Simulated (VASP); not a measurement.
Here is a VASP 6.6.1 calculation.

INCAR

```
AGGAC = 1.0
AGGAX = 1.0
ALDAC = 0.0
ALDAX = 1.0
ALGO = Normal
EDIFF = 1E-6
ENCUT = 600
GGA = B5
GGA_COMPAT = F
ISIF = 2
ISMEAR = 0
ISYM = 0
IVDW = 13
LASPH = T
LCHARG = F
LREAL = F
LWAVE = F
NBANDS = 20
NELM = 120
PREC = Accurate
SIGMA = 0.1
VDW_A1 = 0.44488865
VDW_A2 = 4.0933009
VDW_S6 = 1.0
VDW_S8 = 2.34076671
```

KPOINTS

```
k-points
0
Gamma
  1 7 6
```

The input POSCAR:

```
Al2O3
1.0
    1.3630002693      0.7869285724      5.2370775202
   -1.3630002693      0.7869285724      5.2370775202
    0.0000000000     -1.5738571448      5.2370775202
Al O
2 3
Direct
    0.8070612800      0.8070612800      0.8070612800
    0.3067396100      0.3067396100      0.3067396100
    0.9718274100      0.9718274100      0.9718274100
    0.4178758700      0.4178758700      0.4178758700
    0.1934948100      0.1934948100      0.1934948100
```

Potentials or basis: VASP PAW PBE potentials, release 64 (Al, O).

Launch:

```sh
$ cat potpaw_PBE.64/Al/POTCAR potpaw_PBE.64/O/POTCAR > POTCAR
$ mpirun -np 1 vasp_std > vasp.out
```

(1) What does it give for the largest force?

(2) What does it give for the band gap on the k mesh?

(3) What does it give for the pressure?

Results:

(1) 1.129 eV/Å.

(2) 7.39 eV.

(3) 123.4 GPa.

Caveat: the k points lie up to 1.15 Å⁻¹ apart; the PAW data sets were made with another functional, which shifts forces and pressure a little.

Cost: the BLYP+D4 single point behind this (5 atoms in its input) took 2.1 min (wall time) on one MPI rank of Intel Xeon Platinum 8375C (Ice Lake). The host was shared, so the time is rough.
